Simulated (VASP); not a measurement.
# Hg4Pt (Im-3m) in VASP: notebook

The runs below take Hg4Pt through single point, with PBEsol.

Everything below comes from runs of VASP 6.6.1. Logs are shortened: lines on timing, memory, paths and dates and some standing lists are left out, and cuts for length are marked.

## (1) The cell of the first run

Symmetry: Im-3m, No. 229, cubic system. The conventional cell has a = 6.292 Å, b = 6.292 Å, c = 6.292 Å, α = 90.00°, β = 90.00°, γ = 90.00°. Within 3.6 Å of Hg (site symmetry -3m) lie 2 Pt at 2.72 Å and 6 Hg at 3.15 Å. Within 3.6 Å of Pt (site symmetry m-3m) lie 8 Hg at 2.72 Å.

## (2) Single point, PBEsol (24.90 Å³/atom)

Input file INCAR:

```
SYSTEM = Hg4Pt
ALGO = Fast ; EDIFF = 1E-7
ENCUT = 520 ; GGA = PS
ISIF = 2 ; ISMEAR = 0
LASPH = .True. ; LCHARG = .False.
LREAL = .False. ; LWAVE = .False.
NBANDS = 37 ; NELM = 100
PREC = Accurate ; SIGMA = 0.1
```

Input file KPOINTS:

```
k-points
0
Gamma
  8 8 8
  0 0 0
```

Input file POSCAR:

```
Hg4Pt
1.0
   -3.1457618175      3.1457618175      3.1457618175
    3.1457618175     -3.1457618175      3.1457618175
    3.1457618175      3.1457618175     -3.1457618175
Hg Pt
4 1
Direct
    0.5000000000      0.5000000000      0.5000000000
    0.5000000000      0.0000000000      0.0000000000
    0.0000000000      0.0000000000      0.5000000000
    0.0000000000      0.5000000000      0.0000000000
    0.0000000000      0.0000000000      0.0000000000
```

Potentials or basis: VASP PAW PBE potentials, release 64 (Hg, Pt).

Command:

```bash
$ cat potpaw_PBE.64/Hg/POTCAR potpaw_PBE.64/Pt/POTCAR > POTCAR
$ mpirun -np 1 vasp_std > vasp.out
```

OUTCAR:

```text
SYSTEM = Hg4Pt
   EDIFF = 1E-7
   ENCUT = 520
   GGA = PS
   ISIF = 2
   ISMEAR = 0
   LASPH = .True.
   LREAL = .False.
   NELM = 100
   PREC = Accurate

 ion  position               nearest neighbor table
   1  0.500  0.500  0.500-   5 2.72   5 2.72   4 3.15   2 3.15   2 3.15   4 3.15   3 3.15   3 3.15

   2  0.500  0.000  0.000-   5 2.72   5 2.72   4 3.15   1 3.15   1 3.15   3 3.15   3 3.15   4 3.15

   3  0.000  0.000  0.500-   5 2.72   5 2.72   4 3.15   1 3.15   2 3.15   4 3.15   2 3.15   1 3.15

   4  0.000  0.500  0.000-   5 2.72   5 2.72   3 3.15   1 3.15   2 3.15   3 3.15   1 3.15   2 3.15

   5  0.000  0.000  0.000-   1 2.72   2 2.72   3 2.72   4 2.72   3 2.72   4 2.72   2 2.72   1 2.72

  LATTYP: Found a body centered cubic cell.
 ALAT       =     6.2915236350

  Lattice vectors:

 A1 = (  -3.1457618175,   3.1457618175,   3.1457618175)
 A2 = (   3.1457618175,  -3.1457618175,   3.1457618175)
 A3 = (   3.1457618175,   3.1457618175,  -3.1457618175)

Analysis of symmetry for initial positions (statically):
=====================================================================
 Subroutine PRICEL returns:
 Original cell was already a primitive cell.

 Routine SETGRP: Setting up the symmetry group for a
 body centered cubic supercell.

 Subroutine GETGRP returns: Found 48 space group operations
 (whereof 48 operations were pure point group operations)
 out of a pool of 48 trial point group operations.

The static configuration has the point symmetry O_h .

Analysis of symmetry for dynamics (positions and initial velocities):
=====================================================================
 Subroutine PRICEL returns:
 Original cell was already a primitive cell.

 Routine SETGRP: Setting up the symmetry group for a
 body centered cubic supercell.

 Subroutine GETGRP returns: Found 48 space group operations
 (whereof 48 operations were pure point group operations)
 out of a pool of 48 trial point group operations.

The dynamic configuration has the point symmetry O_h .

 Subroutine INISYM returns: Found 48 space group operations
 (whereof 48 operations are pure point group operations),
 and found     1 'primitive' translations

----------------------------------------------------------------------------------------

                                     Primitive cell

  volume of cell :     124.5195

  direct lattice vectors                    reciprocal lattice vectors
[... 95 lines left out ...]
   EDIFFG = 0.1E-05   stopping-criterion for IOM
   NSW    =      0    number of steps for IOM
   IBRION =     -1    ionic relax: 0-MD 1-quasi-New 2-CG
   NFREE  =      0    steps in history (QN), initial steepest desc. (CG)
   ISIF   =      2    stress and relaxation
   ISYM   =      2    0-nonsym 1-usesym 2-fastsym
   POTIM  = 0.5000    time-step for ionic-motion
   TEBEG  =    0.0;   TEEND  =   0.0 temperature during run
   PSTRESS=    0.0 pullay stress
   NELECT =      58.0000    total number of electrons
   NUPDOWN=      -1.0000    fix difference up-down
   EMIN   =  10.00;   EMAX   =-10.00  energy-range for DOS
   EFERMI =   0.00;   METHOD = LEGACY
   ISMEAR =     0;   SIGMA  =   0.10  broadening in eV -4-tet -1-fermi 0-gaus
   EFERMI_NEDOS =   21; number of points for ismear=-14 and -15
   IALGO  =     68    algorithm
   IMIX   =      4    mixing-type and parameters
     AMIX     =   0.40;   BMIX     =  1.00
     AMIX_MAG =   1.60;   BMIX_MAG =  1.00
  volume/ion in A,a.u.               =      24.90       168.06
  Fermi-wavevector in a.u.,A,eV,Ry     =   1.269029  2.398118 21.911305  1.610435
  Thomas-Fermi vector in A             =   2.402092
   LORBIT       =      0    0 simple, 1 ext, 2 COOP (PROOUT), +10 PAW based schemes
   GGA     = PS    functional components
   LHFCALC =     F    Hartree Fock is set to
   AEXX    =    0.0000 exact exchange contribution
   IVDW    =     0    specifies the selected vdW correction
   LEPSILON=     F    determine dielectric tensor
   LRPA    =     F    only Hartree local field effects (RPA)
 non-spin polarized calculation
 RMM-DIIS sequential band-by-band and
 Gauss-broadening in eV      SIGMA  =   0.10
  energy-cutoff  :      520.00
  volume of cell :      124.52
 maximum number of plane-waves:      3388
 NGX is ok and might be reduce to    42
   NGX = 21   NGY = 21   NGZ = 21

 number of electron      57.9999996 magnetization

 Free energy of the ion-electron system (eV)
  ---------------------------------------------------
  ext. energy  EPLUGINS =         0.00000000
  ---------------------------------------------------
  free energy    TOTEN  =        -9.80355383 eV

  energy without entropy =       -9.79749314  energy(sigma->0) =       -9.80052349

 E-fermi :   2.9663     XC(G=0): -10.5229

 val. band max:        2.8915072421   @ k =   0.0000   0.0000   0.0000
 cond. band min:       2.9994018552   @ k =   0.1250   0.0000   0.0000
 fundamental gap:      0.1078946131
 Fermi energy:         2.9662542637

 k-point     1 :       0.0000    0.0000    0.0000
  band No.  band energies     occupation
      1      -6.4420      2.00000
      2      -5.2272      2.00000
      3      -5.2272      2.00000
      4      -5.1266      2.00000
      5      -5.1266      2.00000
      6      -5.1266      2.00000
[... 949 lines left out ...]
     36      10.5831      0.00000
     37      10.8297      0.00000

 [... further k-points ...]

------------------------ aborting loop because EDIFF is reached ----------------------------------------

  FORCE on cell =-STRESS in cart. coord.  units (eV):
  Direction    XX          YY          ZZ          XY          YZ          ZX
  --------------------------------------------------------------------------------------
  -------------------------------------------------------------------------------------
  Total       -1.3771276     -1.3771276     -1.3771276      0.0000000      0.0000000      0.0000000
  in kB      -17.7193288    -17.7193288    -17.7193288      0.0000000      0.0000000      0.0000000
  external PRESSURE =     -17.7193288 kB  Pullay stress =       0.0000000 kB

 VOLUME and BASIS-vectors are now :
 -----------------------------------------------------------------------------
  energy-cutoff  :      520.00
  volume of cell :      124.52
      direct lattice vectors                 reciprocal lattice vectors
    -3.145761817  3.145761817  3.145761817     0.000000000  0.158944011  0.158944011
     3.145761817 -3.145761817  3.145761817     0.158944011  0.000000000  0.158944011
     3.145761817  3.145761817 -3.145761817     0.158944011  0.158944011  0.000000000

 POSITION                                       TOTAL-FORCE (eV/Angst)
 -----------------------------------------------------------------------------------
      1.57288      1.57288      1.57288         0.000000     -0.000000      0.000000
     -1.57288      1.57288      1.57288         0.000000     -0.000000      0.000000
      1.57288      1.57288     -1.57288        -0.000000     -0.000000     -0.000000
      1.57288     -1.57288      1.57288         0.000000      0.000000     -0.000000
      0.00000      0.00000      0.00000        -0.000000      0.000000      0.000000
 -----------------------------------------------------------------------------------
    total drift:                               -0.000000     -0.000000      0.000000

  FREE ENERGIE OF THE ION-ELECTRON SYSTEM (eV)
  ---------------------------------------------------
  free  energy   TOTEN  =        -9.8035538335 eV

  energy  without entropy=       -9.7974931411  energy(sigma->0) =       -9.80052349
```

OSZICAR:

```text
N       E                     dE             d eps       ncg     rms          rms(c)
DAV:   1     0.470350919450E+03    0.47035E+03   -0.29043E+04  2146   0.149E+03
DAV:   2     0.700680394461E+01   -0.46334E+03   -0.44446E+03  2241   0.388E+02
DAV:   3    -0.103797684685E+02   -0.17387E+02   -0.17219E+02  2437   0.807E+01
DAV:   4    -0.105085507639E+02   -0.12878E+00   -0.12871E+00  2302   0.597E+00
DAV:   5    -0.105096751101E+02   -0.11243E-02   -0.11243E-02  2349   0.569E-01    0.125E+01
RMM:   6    -0.992797120825E+01    0.58170E+00   -0.10121E+00  2146   0.633E+00    0.837E+00
RMM:   7    -0.980793862605E+01    0.12003E+00   -0.41113E-01  2178   0.314E+00    0.262E+00
RMM:   8    -0.980395401914E+01    0.39846E-02   -0.39350E-02  2256   0.153E+00    0.264E-01
RMM:   9    -0.980364107694E+01    0.31294E-03   -0.40361E-03  2269   0.300E-01    0.236E-01
RMM:  10    -0.980353984556E+01    0.10123E-03   -0.72684E-04  2320   0.131E-01    0.473E-02
RMM:  11    -0.980355329515E+01   -0.13450E-04   -0.10536E-04  2333   0.537E-02    0.203E-02
RMM:  12    -0.980355362494E+01   -0.32978E-06   -0.19091E-05  2343   0.196E-02    0.541E-03
RMM:  13    -0.980355385575E+01   -0.23081E-06   -0.43913E-06  2218   0.878E-03    0.312E-03
RMM:  14    -0.980355383350E+01    0.22253E-07   -0.85001E-07  1782   0.393E-03
   1 F= -.98035538E+01 E0= -.98005235E+01  d E =-.606069E-02
```

It took 74 s on 1 thread of Intel Xeon 6975P-C (Granite Rapids), shared host; peak memory 0.31 GiB.

Results:

```yaml
Free_energy: -9.8036 eV
Pressure: -1.8 GPa
Band_gap_on_the_k_mesh: zero (bands 29 and 30 overlap by 0.62 eV)
```

Levels at points of the mesh, in eV from the Fermi level:
```csv
k point,band 25,band 26,band 27,band 28,band 29,band 30,band 31,band 32,band 33,band 34
"(0.00, 0.00, 0.00)",-2.28,-2.28,-0.07,-0.07,-0.07,1.03,1.03,1.03,1.43,1.43
"(0.50, 0.00, 0.00)",-3.24,-2.64,-2.58,-2.57,0.07,0.46,1.07,3.36,4.29,4.29
"(0.50, 0.50, 0.50)",-3.70,-3.70,-3.69,-3.69,-3.69,-0.50,-0.50,2.47,4.94,4.94
```

Caveat: the PAW data sets were made with another functional, which shifts forces and pressure a little; spin-orbit coupling is left out, which moves the levels of the heavy elements.

[end of part 1 of 2]

The gap in the log of VASP goes by the Fermi energy; the results here count the filled bands.